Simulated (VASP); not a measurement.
# PbO, self-consistent run: which settings are enough?

PbO, Pmm2 (no. 25), 4 atoms in the cell. PBEsol; PAW potentials Pb_d, O (PBE set). VASP 6.6.1. The cell is changed on purpose: last atom moved by 0.08 Å along z, cell strained by -1.0% along z.

Wanted: stress within 0.05 GPa.

What the run is for: stress; Accuracy asked: tight.

POSCAR:
```
PbO
1.0
    3.9900000000      0.0000000000      0.0000000000
    0.0000000000      3.9900000000      0.0000000000
    0.0000000000      0.0000000000      4.9599000000
Pb O
2 2
Direct
    0.5000000000      0.0000000000      0.7600000000
    0.0000000000      0.5000000000      0.2400000000
    0.5000000000      0.5000000000      0.0000000000
    0.0000000000      0.0000000000      0.0159680600
```

The series start from Plane-wave cutoff (eV): 520; k-point mesh: 6 × 6 × 5; Precision mode (PREC): Accurate; Electronic threshold (eV): 1e-6; Bands in all (NBANDS): 32; Aspherical gradient terms in the spheres (LASPH): yes; Electronic algorithm: ALGO=Normal; Density mixing: defaults; Placing of the Fermi level (EFERMI): EFERMI=MIDGAP. Each series keeps the choices made before it, and each single choice may use up half of a tolerance.

## Plane-wave cutoff (eV)

| Plane-wave cutoff (eV) | Stress, largest deviation (GPa) | SCF iterations | Time (s) |
|---|---|---|---|
| 320 | 14.216 | 14 | 9.2 |
| 400 | 2.682 | 14 | 15 |
| 460 | 0.465 | 14 | 17 |
| 520 | 0.079 | 14 | 22 |
| 600 | 0.095 | 14 | 21 |
| 700 | 0.108 | 14 | 32 |
| 840 (reference) | 0.000 | 14 | 43 |

Chosen: 840; the next looser run is off by more than half of the tolerance, so convergence isn't shown beyond this value.

## k-point mesh

| k-point mesh | Stress, largest deviation (GPa) | SCF iterations | Time (s) |
|---|---|---|---|
| 2 × 2 × 2 | 0.707 | 15 | 11 |
| 3 × 3 × 2 | 0.234 | 14 | 11 |
| 3 × 3 × 3 | 0.113 | 14 | 10 |
| 4 × 4 × 3 | 0.019 | 15 | 20 |
| 5 × 5 × 4 | 0.006 | 14 | 27 |
| 6 × 6 × 5 | 0.010 | 14 | 43 |
| 7 × 7 × 6 | 0.015 | 14 | 55 |
| 9 × 9 × 7 | 0.008 | 14 | 86 |
| 11 × 11 × 9 (reference) | 0.000 | 14 | 152 |

Chosen: 4 × 4 × 3, the loosest value from which every tighter one stays within half of the tolerance.

## Precision mode (PREC)

| Precision mode (PREC) | Stress, largest deviation (GPa) | SCF iterations | Time (s) |
|---|---|---|---|
| SingleN | 0.045 | 15 | 10 |
| Normal | 0.002 | 15 | 11 |
| Accurate (reference) | 0.000 | 15 | 20 |

Chosen: Normal.

## Electronic threshold (eV)

| Electronic threshold (eV) | Stress, largest deviation (GPa) | SCF iterations | Time (s) |
|---|---|---|---|
| 0.001 | 0.615 | 10 | 8.4 |
| 0.0001 | 0.046 | 11 | 9.3 |
| 1e-5 | 0.036 | 13 | 11 |
| 1e-6 | 0.003 | 15 | 11 |
| 1e-7 | 0.002 | 16 | 13 |
| 1e-8 (reference) | 0.000 | 18 | 14 |

Chosen: 1e-6.

## Bands in all (NBANDS)

| Bands in all (NBANDS) | Stress, largest deviation (GPa) | SCF iterations | Time (s) |
|---|---|---|---|
| 21 | 0.010 | 17 | 10 |
| 22 | 0.017 | 16 | 9.8 |
| 24 | 0.010 | 15 | 9.6 |
| 26 | 0.008 | 15 | 9.8 |
| 32 | 0.011 | 15 | 11 |
| 44 (reference) | 0.000 | 15 | 14 |

Chosen: 21.

## Aspherical gradient terms in the spheres (LASPH)

| Aspherical gradient terms in the spheres (LASPH) | Stress, largest deviation (GPa) | SCF iterations | Time (s) |
|---|---|---|---|
| no | 0.008 | 17 | 8.4 |
| yes (reference) | 0.000 | 17 | 10 |

Chosen: no.

## Electronic algorithm

| Electronic algorithm | Stress, largest deviation (GPa) | SCF iterations | Time (s) |
|---|---|---|---|
| ALGO=Normal | 0.000 | 17 | 8.4 |
| ALGO=Fast | 0.004 | 22 | 10 |
| ALGO=VeryFast | no result | 120 | 49 |
| ALGO=All ISEARCH=1 | 0.007 | 20 | 8.6 |
| ALGO=All ISEARCH=0 | 0.007 | 20 | 8.7 |
| ALGO=Damped TIME=0.4 | 0.005 | 27 | 9.5 |
| ALGO=Damped TIME=0.1 | 0.003 | 53 | 18 |
| ALGO=Old Fast | 0.027 | 18 | 9.8 |

Chosen: ALGO=Normal; no other choice that stays within half of the tolerance saves 30 % of the time.

All of these runs have EDIFF = 1e-6, as chosen above.

## Density mixing

| Density mixing | Stress, largest deviation (GPa) | SCF iterations | Time (s) |
|---|---|---|---|
| defaults | 0.000 | 17 | 8.4 |
| AMIX=0.4 IMIX=1 | 0.011 | 21 | 11 |
| BMIX=0.0001 | 0.001 | 15 | 8.1 |
| AMIX=0.8 | 0.007 | 15 | 8.7 |
| AMIX=0.1 | 0.011 | 22 | 12 |
| INIMIX=0 | 0.001 | 15 | 8.2 |
| MAXMIX=-10 | 0.006 | 17 | 9.1 |

Chosen: defaults.

## Placing of the Fermi level (EFERMI)

| Placing of the Fermi level (EFERMI) | Stress, largest deviation (GPa) | SCF iterations | Time (s) |
|---|---|---|---|
| EFERMI=MIDGAP | 0.000 | 17 | 8.4 |
| EFERMI=LEGACY | 0.000 | 17 | 8.9 |

Chosen: EFERMI=MIDGAP.

## All choices together

| Input | Stress, largest deviation (GPa) | Time (s) |
|---|---|---|
| the program's defaults (naive) | 2.687 | 2.6 |
| chosen settings | 0.028 | 8.4 |
| reference settings throughout | 0.000 | 295 |

The chosen settings stay within the tolerance of the reference run, but the reference itself isn't shown to be converged in: Plane-wave cutoff (eV).

Values of the reference run: Stress: -1.047, 0, 0, 0, 1.318, 0, 0, 0, -0.03837 GPa.

## The input

INCAR:
```
ALGO = Normal
EDIFF = 1E-6
EFERMI = MIDGAP
ENCUT = 840
GGA = PS
GGA_COMPAT = F
ISIF = 2
ISMEAR = 0
KPAR = 2
LASPH = F
LCHARG = F
LREAL = F
LWAVE = F
NBANDS = 21
NELM = 120
PREC = Normal
SIGMA = 0.03
```

KPOINTS:
```
Automatic mesh
0
Gamma
  4 4 3
  0 0 0
```

Commands:
```
cat potpaw_PBE.64/Pb_d/POTCAR potpaw_PBE.64/O/POTCAR > POTCAR
mpirun -np 2 vasp_std > vasp.out
```

The chosen input took VASP 6.6.1 8.4 s on 2 cores (Intel Xeon 6975P-C (Granite Rapids)), a shared host.

## An input that fails: too few bands

VASP's message: The number of bands is not sufficient to hold all electrons. I am sorry, but this calculation does not make sense. If you want to calculate only selected states, you need to set either EFERMI or EREF. EREF specifies around which energy states are supposed to be calculated. I found NBANDS = 19, NELECT = ….

Changes against the starting input:
```
- NELM = 120
- NBANDS = 32
+ NELM = 76
+ NBANDS = 19
```
